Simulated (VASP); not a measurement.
## MgV2O4 (Magnesiocoulsonite): how cutoff and mesh change the moments

How far do the magnetic moments of MgV2O4 (Magnesiocoulsonite) depend on cutoff and mesh? The starting structure is a measured crystal structure from the Crystallography Open Database. The reference starts from antiferromagnetic moments, in one pattern that fits into this cell.

Method: Kohn-Sham DFT with plane waves and PAW; PBEsol, in VASP 6.6.1.

### 1. The structure

The structure is cubic, space group Fd-3m (No. 227). The conventional cell has a = 8.420 Å, b = 8.420 Å, c = 8.420 Å, α = 90.00°, β = 90.00°, γ = 90.00°. V has 6 O at 2.03 Å nearest. Mg has 4 O at 1.95 Å nearest. Nearest to O lie 1 Mg at 1.95 Å and 3 V at 2.03 Å. Farther neighbours and most contacts between anions are not listed.

As a file:

```cif
data_structure
_symmetry_space_group_name_H-M 'Fd-3m:1'
_symmetry_Int_Tables_number 227
_cell_length_a 8.4200
_cell_length_b 8.4200
_cell_length_c 8.4200
_cell_angle_alpha 90.000
_cell_angle_beta 90.000
_cell_angle_gamma 90.000
_cell_volume 596.95
loop_
_atom_site_label
_atom_site_type_symbol
_atom_site_symmetry_multiplicity
_atom_site_Wyckoff_symbol
_atom_site_fract_x
_atom_site_fract_y
_atom_site_fract_z
_atom_site_occupancy
V1 V 16 d 0.37500 0.62500 0.37500 1
Mg1 Mg 8 a 0.25000 0.25000 0.25000 1
O1 O 32 e 0.63400 0.13400 0.36600 1
```

### 2. Reference run

File INCAR:

```
SYSTEM = MgV2O4
PREC = Accurate
ENCUT = 480
EDIFF = 1E-06
NELM = 150
ISMEAR = 1
SIGMA = 0.15
LREAL = .FALSE.
ALGO = Normal
GGA = PS
NBANDS = 73
ISPIN = 2
MAGMOM = 2 -2 2 -2 0 0 0 0 0 0 0 0 0 0
LMAXMIX = 4
LORBIT = 11
LWAVE = .FALSE.
LCHARG = .FALSE.
KPAR = 8
```

File POSCAR:

```
MgV2O4
1.0
    0.0000000000      4.2100000000      4.2100000000
    4.2100000000      0.0000000000      4.2100000000
    4.2100000000      4.2100000000      0.0000000000
V Mg O
4 2 8
Direct
    0.1250000000      0.6250000000      0.1250000000
    0.1250000000      0.1250000000      0.6250000000
    0.6250000000      0.1250000000      0.1250000000
    0.1250000000      0.1250000000      0.1250000000
    0.7500000000      0.7500000000      0.7500000000
    0.5000000000      0.5000000000      0.5000000000
    0.3660000000      0.3660000000      0.9020000000
    0.8840000000      0.3480000000      0.8840000000
    0.3660000000      0.3660000000      0.3660000000
    0.3480000000      0.8840000000      0.8840000000
    0.3660000000      0.9020000000      0.3660000000
    0.8840000000      0.8840000000      0.3480000000
    0.9020000000      0.3660000000      0.3660000000
    0.8840000000      0.8840000000      0.8840000000
```

File KPOINTS:

```
Automatic mesh
0
Gamma
6 6 6
0 0 0
```

The projector-augmented-wave data sets are V_sv, Mg and O (PBE family, release 64).

Run with:

```console
mpirun -np 8 vasp_std
```

Log:

```text
[banner, memory and clock lines left out]
running    8 mpi-ranks, on    1 nodes
 distrk:  each k-point on    1 cores,    8 groups
 distr:  one band on    1 cores,    1 groups

 POSCAR found type information on POSCAR V MgO
 POSCAR found :  3 types and      14 ions
|                                                                             |
|           W    W    AA    RRRRR   N    N  II  N    N   GGGG   !!!           |
|           W    W   A  A   R    R  NN   N  II  NN   N  G    G  !!!           |
|           W    W  A    A  R    R  N N  N  II  N N  N  G       !!!           |
|           W WW W  AAAAAA  RRRRR   N  N N  II  N  N N  G  GGG   !            |
|           WW  WW  A    A  R   R   N   NN  II  N   NN  G    G                |
|           W    W  A    A  R    R  N    N  II  N    N   GGGG   !!!           |
|                                                                             |
|     For optimal performance we recommend to set                             |
|       NCORE = 2 up to number-of-cores-per-socket                            |
|     NCORE specifies how many cores store one orbital (NPAR=cpu/NCORE).      |
|     This setting can greatly improve the performance of VASP for DFT.       |
|     The default, NCORE=1 might be grossly inefficient on modern             |
|     multi-core architectures or massively parallel machines. Do your        |
|     Unfortunately you need to use the default for GW and RPA                |
|     calculations (for HF NCORE is supported but not extensively tested      |
|     yet).                                                                   |
|                                                                             |

|                                                                             |
|               ----> ADVICE to this user running VASP <----                  |
|                                                                             |
|     You enforced a specific xc type in the INCAR file but a different       |
|     [... a line on the potential file left out ...]
|     I HOPE YOU KNOW WHAT YOU ARE DOING!                                     |
|                                                                             |

 LDA part: xc-table for (Slater+PW92), standard interpolation
 POSCAR, INCAR and KPOINTS ok, starting setup
 FFT: planning ... GRIDC
 FFT: planning ... GRID_SOFT
 FFT: planning ... GRID
 WAVECAR not read
 entering main loop
       N       E                     dE             d eps       ncg     rms          rms(c)
DAV:   1     0.131402908355E+04    0.13140E+04   -0.55511E+04  9008   0.142E+03
DAV:   2    -0.191953460600E+02   -0.13332E+04   -0.12591E+04  9260   0.461E+02
DAV:   3    -0.138079445997E+03   -0.11888E+03   -0.11667E+03  9834   0.149E+02
DAV:   4    -0.140724725611E+03   -0.26453E+01   -0.26160E+01  9995   0.230E+01
DAV:   5    -0.140769646830E+03   -0.44921E-01   -0.44883E-01 10239   0.281E+00    0.523E+01
DAV:   6    -0.120509662611E+03    0.20260E+02   -0.13139E+02 10809   0.622E+01    0.207E+01
DAV:   7    -0.118203461371E+03    0.23062E+01   -0.23421E+01  9233   0.367E+01    0.202E+01
DAV:   8    -0.117933339508E+03    0.27012E+00   -0.20605E+00  9748   0.657E+00    0.114E+01
DAV:   9    -0.117794820662E+03    0.13852E+00   -0.12622E+00 10209   0.698E+00    0.312E+00
DAV:  10    -0.117731471903E+03    0.63349E-01   -0.19901E-01  8985   0.309E+00    0.114E+00
DAV:  11    -0.117727569686E+03    0.39022E-02   -0.21965E-02  9048   0.624E-01    0.934E-01
DAV:  12    -0.117721330710E+03    0.62390E-02   -0.80390E-03 11353   0.535E-01    0.477E-01
DAV:  13    -0.117720338531E+03    0.99218E-03   -0.41818E-03 10986   0.379E-01    0.194E-01
DAV:  14    -0.117720367891E+03   -0.29360E-04   -0.66705E-04  9407   0.106E-01    0.982E-02
DAV:  15    -0.117720334072E+03    0.33819E-04   -0.79739E-05  9427   0.486E-02    0.519E-02
DAV:  16    -0.117720342968E+03   -0.88957E-05   -0.13129E-04  9319   0.432E-02    0.212E-02
DAV:  17    -0.117720347972E+03   -0.50043E-05   -0.12682E-05  9483   0.225E-02    0.243E-02
DAV:  18    -0.117720349158E+03   -0.11855E-05   -0.57832E-06  8111   0.163E-02    0.821E-03
DAV:  19    -0.117720348657E+03    0.50041E-06   -0.16516E-06  6272   0.749E-03
   1 F= -.11772035E+03 E0= -.11772478E+03  d E =0.133003E-01  mag=    -0.0000
```

Elapsed: 2 min, on 8 MPI ranks of Intel Xeon 6975P-C (Granite Rapids), shared host; peak memory 5.4 GiB.

The logs omit lines about the potential files and the build; timing stands in the text.

OUTCAR, selected parts (step 2):

```text
ion  position               nearest neighbor table
   1  0.125  0.625  0.125-   7 2.03   9 2.03  10 2.03  12 2.03  13 2.03  14 2.03
   2  0.125  0.125  0.625-   8 2.03   9 2.03  10 2.03  11 2.03  13 2.03  14 2.03
   3  0.625  0.125  0.125-   7 2.03   8 2.03   9 2.03  11 2.03  12 2.03  14 2.03
   4  0.125  0.125  0.125-   7 2.03   8 2.03  10 2.03  11 2.03  12 2.03  13 2.03
   5  0.750  0.750  0.750-   8 1.95  10 1.95  12 1.95  14 1.95   6 3.65   6 3.65   6 3.65   6 3.65

  LATTYP: Found a face centered cubic cell.
 ALAT       =     8.4200000000

 Subroutine GETGRP returns: Found 48 space group operations
 (whereof 24 operations were pure point group operations)

The static configuration has the point symmetry T_d .
 The point group associated with its full space group is O_h .

 Found     30 irreducible k-points:

   k-points           NKPTS =     30   k-points in BZ     NKDIM =     30   number of bands    NBANDS=     73

   dimension x,y,z NGX =    48 NGY =   48 NGZ =   48
   dimension x,y,z NGXF=    96 NGYF=   96 NGZF=   96

   ENCUT  =  480.0 eV  35.28 Ry    5.94 a.u.  10.64 10.64 10.64*2*pi/ulx,y,z

   NELECT =     104.0000    total number of electrons

 k-points in reciprocal lattice and weights: Automatic mesh
   0.00000000  0.00000000  0.00000000       0.005
   0.16666667  0.00000000  0.00000000       0.037
   0.33333333  0.00000000  0.00000000       0.037
   0.50000000  0.00000000  0.00000000       0.019
   0.16666667  0.16666667  0.00000000       0.009
   0.00000000  0.16666667  0.16666667       0.019
   0.33333333  0.16666667  0.00000000       0.037
   0.00000000  0.33333333  0.16666667       0.074
   0.50000000  0.16666667  0.00000000       0.037
[...]
0.16666667 -0.33333333  0.50000000       0.019
   0.50000000  0.16666667 -0.33333333       0.019

 average (electrostatic) potential at core
       1 -74.3567       2 -74.3567       3 -74.3567       4 -74.3567       5 -34.0699
       6 -34.0699       7 -69.6324       8 -69.6324       9 -69.6324      10 -69.6324
      11 -69.6324      12 -69.6324      13 -69.6324      14 -69.6324

 E-fermi :   6.6041

 spin component 1
 k-point     1 :       0.0000    0.0000    0.0000
  band No.  band energies     occupation
    ...
     48       3.3031      1.00000
     49       5.4604      1.00000
     50       5.5295      1.00000
     51       6.0472      1.00000
     52       6.3430      1.01680
     53       6.7726     -0.03363
     54       7.0703     -0.00005
     55       7.4337     -0.00000
     56       8.0262     -0.00000
     57       8.3991     -0.00000
    ...

 k-point     2 :       0.1667    0.0000    0.0000
  band No.  band energies     occupation
    ...
     48       3.2426      1.00000
     49       5.6567      1.00000
     50       5.7102      1.00000
     51       6.1094      1.00002
     52       6.3713      1.02528
     53       6.7645     -0.03089
     54       7.0074     -0.00048
     55       7.4511     -0.00000
     56       7.9861     -0.00000
     57       8.3791     -0.00000
    ...

 k-point     3 :       0.3333    0.0000    0.0000
  band No.  band energies     occupation
    ...
     48       3.1479      1.00000
     49       6.0539      1.00000
     50       6.0643      1.00000
     51       6.2368      1.00145
     52       6.4071      1.03439
     53       6.7094      0.03943
     54       6.8290     -0.02767
     55       7.4624     -0.00000
     56       7.9228     -0.00000
     57       8.3370     -0.00000
    ...

 k-point     4 :       0.5000    0.0000    0.0000
  band No.  band energies     occupation
    ...
     48       3.0956      1.00000
     49       6.2629      1.00298
     50       6.2743      1.00400
     51       6.3534      1.01980
     52       6.4573      1.02275
     53       6.6257      0.37956
     54       6.6308      0.35209
     55       7.4590     -0.00000
     56       7.9060     -0.00000
     57       8.3225     -0.00000
    ...

 k-point     5 :       0.1667    0.1667    0.0000
  band No.  band energies     occupation
    ...
     48       3.1750      1.00000
     49       5.5778      1.00000
     50       5.7775      1.00000
     51       6.1736      1.00019
     52       6.4052      1.03409
     53       6.8373     -0.02515
     54       7.0716     -0.00005
     55       7.3947     -0.00000
     56       7.9908     -0.00000
     57       8.3303     -0.00000
    ...

 k-point     6 :       0.0000    0.1667    0.1667
  band No.  band energies     occupation
    ...
     48       3.1851      1.00000
     49       5.6866      1.00000
     50       5.7442      1.00000
     51       6.1420      1.00006
     52       6.3643      1.02312
     53       6.7642     -0.03076
     54       7.0151     -0.00037
     55       7.5525     -0.00000
     56       8.0045     -0.00000
     57       8.3834     -0.00000
    ...

  Total       -7.8241792     -7.8241792     -4.1775445      0.0000000     -0.0000000      0.0000000
  in kB      -83.9988013    -83.9988013    -44.8492709      0.0000000     -0.0000000      0.0000000
  external PRESSURE =     -70.9489579 kB  Pullay stress =       0.0000000 kB

  energy-cutoff  :      480.00
  volume of cell :      149.24
      direct lattice vectors                 reciprocal lattice vectors
     0.000000000  4.210000000  4.210000000    -0.118764846  0.118764846  0.118764846
     4.210000000  0.000000000  4.210000000     0.118764846 -0.118764846  0.118764846
     4.210000000  4.210000000  0.000000000     0.118764846  0.118764846 -0.118764846

 POSITION                                       TOTAL-FORCE (eV/Angst)
 -----------------------------------------------------------------------------------
      3.15750      1.05250      3.15750         0.000000      0.000000     -0.000000
      3.15750      3.15750      1.05250         0.000000      0.000000     -0.000000
      1.05250      3.15750      3.15750         0.000000      0.000000     -0.000000
      1.05250      1.05250      1.05250         0.000000      0.000000     -0.000000
      6.31500      6.31500      6.31500         0.000000      0.000000     -0.000000
      4.21000      4.21000      4.21000         0.000000      0.000000     -0.000000
      5.33828      5.33828      3.08172         0.264386      0.264386     -0.094045
      5.18672      7.44328      5.18672        -0.264386      0.264386     -0.094045
      3.08172      3.08172      3.08172        -0.264386     -0.264386     -0.094045
      7.44328      5.18672      5.18672         0.264386     -0.264386     -0.094045
      5.33828      3.08172      5.33828         0.264386     -0.264386      0.094045
      5.18672      5.18672      7.44328        -0.264386     -0.264386      0.094045
      3.08172      5.33828      5.33828        -0.264386      0.264386      0.094045
      7.44328      7.44328      7.44328         0.264386      0.264386      0.094045
 -----------------------------------------------------------------------------------
    total drift:                                0.000000      0.000000      0.000000

  FREE ENERGIE OF THE ION-ELECTRON SYSTEM (eV)
  ---------------------------------------------------
  free  energy   TOTEN  =      -117.7203486574 eV

  energy  without entropy=     -117.7336489211  energy(sigma->0) =     -117.72478208

 total charge
# of ion       s       p       d       tot
------------------------------------------
    1        2.231   6.243   2.986  11.459
    2        2.231   6.243   2.986  11.459
    3        2.231   6.243   2.986  11.459
    4        2.231   6.243   2.986  11.459
    5        0.164   0.185   0.080   0.429
    6        0.164   0.185   0.080   0.429
    7        1.554   3.492   0.000   5.046
    8        1.554   3.492   0.000   5.046
    9        1.554   3.492   0.000   5.046
   10        1.554   3.492   0.000   5.046
   11        1.554   3.492   0.000   5.046
   12        1.554   3.492   0.000   5.046
   13        1.554   3.492   0.000   5.046
   14        1.554   3.492   0.000   5.046
--------------------------------------------------
tot         21.683  53.279  12.101  87.064

 magnetization (x)
# of ion       s       p       d       tot
------------------------------------------
    1        0.012   0.013   1.543   1.568
    2       -0.012  -0.013  -1.543  -1.568
    3        0.012   0.013   1.543   1.568
    4       -0.012  -0.013  -1.543  -1.568
    5        0.000   0.000   0.000   0.000
    6        0.000   0.000   0.000   0.000
    7       -0.001  -0.008   0.000  -0.008
    8        0.001   0.008   0.000   0.008
    9       -0.001  -0.008   0.000  -0.008
   10        0.001   0.008   0.000   0.008
   11        0.001   0.008   0.000   0.008
   12       -0.001  -0.008   0.000  -0.008
   13        0.001   0.008   0.000   0.008
   14       -0.001  -0.008   0.000  -0.008
--------------------------------------------------
tot          0.000   0.000   0.000   0.000

[... 4 further parts left out ...]
```

The PAW data sets were made with PBE, which is usual practice but a small mismatch for other functionals. At this level the cell is under a tension of 7.1 GPa, so at these settings it is away from equilibrium. Oxides and halides of V are often magnetic insulators, and a metal at this level, without U or exact exchange, may be an artefact.

Reference: the moments inside the V spheres have a mean size of 1.57 μB, and the cell carries 0.00 μB, with no gap.

### 3. Run with a 4×4×4 mesh

Against step 2 the input has a 4×4×4 mesh.

INCAR is that of step 2.

POSCAR is that of step 2.

File KPOINTS:

```
Automatic mesh
0
Gamma
4 4 4
0 0 0
```

Run with:

```console
mpirun -np 8 vasp_std
```

Log:

```text
[banner, memory and clock lines left out]
running    8 mpi-ranks, on    1 nodes
[...]
[... a notice as in an earlier step ...]

 [... a notice as in an earlier step ...]

 LDA part: xc-table for (Slater+PW92), standard interpolation
 POSCAR, INCAR and KPOINTS ok, starting setup
[...]
entering main loop
       N       E                     dE             d eps       ncg     rms          rms(c)
DAV:   1     0.132477760241E+04    0.13248E+04   -0.55380E+04  3908   0.142E+03
DAV:   2    -0.176303758587E+02   -0.13424E+04   -0.12656E+04  4008   0.463E+02
DAV:   3    -0.138012259401E+03   -0.12038E+03   -0.11813E+03  4251   0.150E+02
DAV:   4    -0.140698539769E+03   -0.26863E+01   -0.26709E+01  4374   0.232E+01
[...]
DAV:  17    -0.117716121137E+03   -0.51388E-05   -0.11176E-05  4117   0.225E-02    0.249E-02
DAV:  18    -0.117716122306E+03   -0.11690E-05   -0.73133E-06  3794   0.186E-02    0.779E-03
DAV:  19    -0.117716122172E+03    0.13386E-06   -0.15452E-06  2592   0.721E-03
   1 F= -.11771612E+03 E0= -.11772007E+03  d E =0.118533E-01  mag=     0.0000
```

Elapsed: 49 s, on 8 MPI ranks; peak memory 4.1 GiB; 6.4 min of CPU time.

Parts of OUTCAR (step 3):

```text
  Total       -7.8215834     -7.8215834     -4.2330177      0.0000000      0.0000000      0.0000000
  in kB      -83.9709334    -83.9709334    -45.4448197      0.0000000      0.0000000      0.0000000
  external PRESSURE =     -71.1288955 kB  Pullay stress =       0.0000000 kB

 POSITION                                       TOTAL-FORCE (eV/Angst)
 -----------------------------------------------------------------------------------
      3.15750      1.05250      3.15750        -0.000000      0.000000     -0.000000
      3.15750      3.15750      1.05250        -0.000000      0.000000     -0.000000
      1.05250      3.15750      3.15750        -0.000000      0.000000     -0.000000
      1.05250      1.05250      1.05250        -0.000000      0.000000     -0.000000
      6.31500      6.31500      6.31500        -0.000000      0.000000     -0.000000
      4.21000      4.21000      4.21000        -0.000000      0.000000     -0.000000
      5.33828      5.33828      3.08172         0.269153      0.269153     -0.091457
      5.18672      7.44328      5.18672        -0.269153      0.269153     -0.091457
      3.08172      3.08172      3.08172        -0.269153     -0.269153     -0.091457
      7.44328      5.18672      5.18672         0.269153     -0.269153     -0.091457
      5.33828      3.08172      5.33828         0.269153     -0.269153      0.091457
      5.18672      5.18672      7.44328        -0.269153     -0.269153      0.091457
      3.08172      5.33828      5.33828        -0.269153      0.269153      0.091457
      7.44328      7.44328      7.44328         0.269153      0.269153      0.091457
 -----------------------------------------------------------------------------------
    total drift:                                0.000000      0.000000      0.000000

  FREE ENERGIE OF THE ION-ELECTRON SYSTEM (eV)
  ---------------------------------------------------
  free  energy   TOTEN  =      -117.7161221724 eV

  energy  without entropy=     -117.7279754841  energy(sigma->0) =     -117.72007328

 magnetization (x)
# of ion       s       p       d       tot
------------------------------------------
    1        0.011   0.013   1.539   1.564
    2       -0.011  -0.013  -1.539  -1.564
    3        0.011   0.013   1.539   1.564
    4       -0.011  -0.013  -1.539  -1.564
    5        0.000   0.000   0.000   0.000
    6        0.000   0.000   0.000   0.000
    7       -0.001  -0.008   0.000  -0.009
    8        0.001   0.008   0.000   0.009
    9       -0.001  -0.008   0.000  -0.009
   10        0.001   0.008   0.000   0.009
   11        0.001   0.008   0.000   0.009
   12       -0.001  -0.008   0.000  -0.009
   13        0.001   0.008   0.000   0.009
   14       -0.001  -0.008   0.000  -0.009
--------------------------------------------------
tot          0.000   0.000   0.000   0.000

[... 1 part as in an earlier step ...]

[... 2 further parts left out ...]
[key lines of the parts left out:]
E-fermi :   6.5974
```

A 4×4×4 mesh: the moments inside the V spheres have a mean size of 1.56 μB, and the cell carries 0.00 μB, with no gap.

(Continued in part 2 of 2.)

[Lines on the potential files, build, host, timing and source positions are cut from VASP's logs without a mark.]

[Logs are printed without paths, hosts, clocks, repeated set-up lines and the standing remarks that a program may print on its own settings, such as how far it seeks lower states.]

[Hosts, paths, dates, database ids (printed as entryN), source tags and the programs' standing remarks are cut or masked in the printed files.]
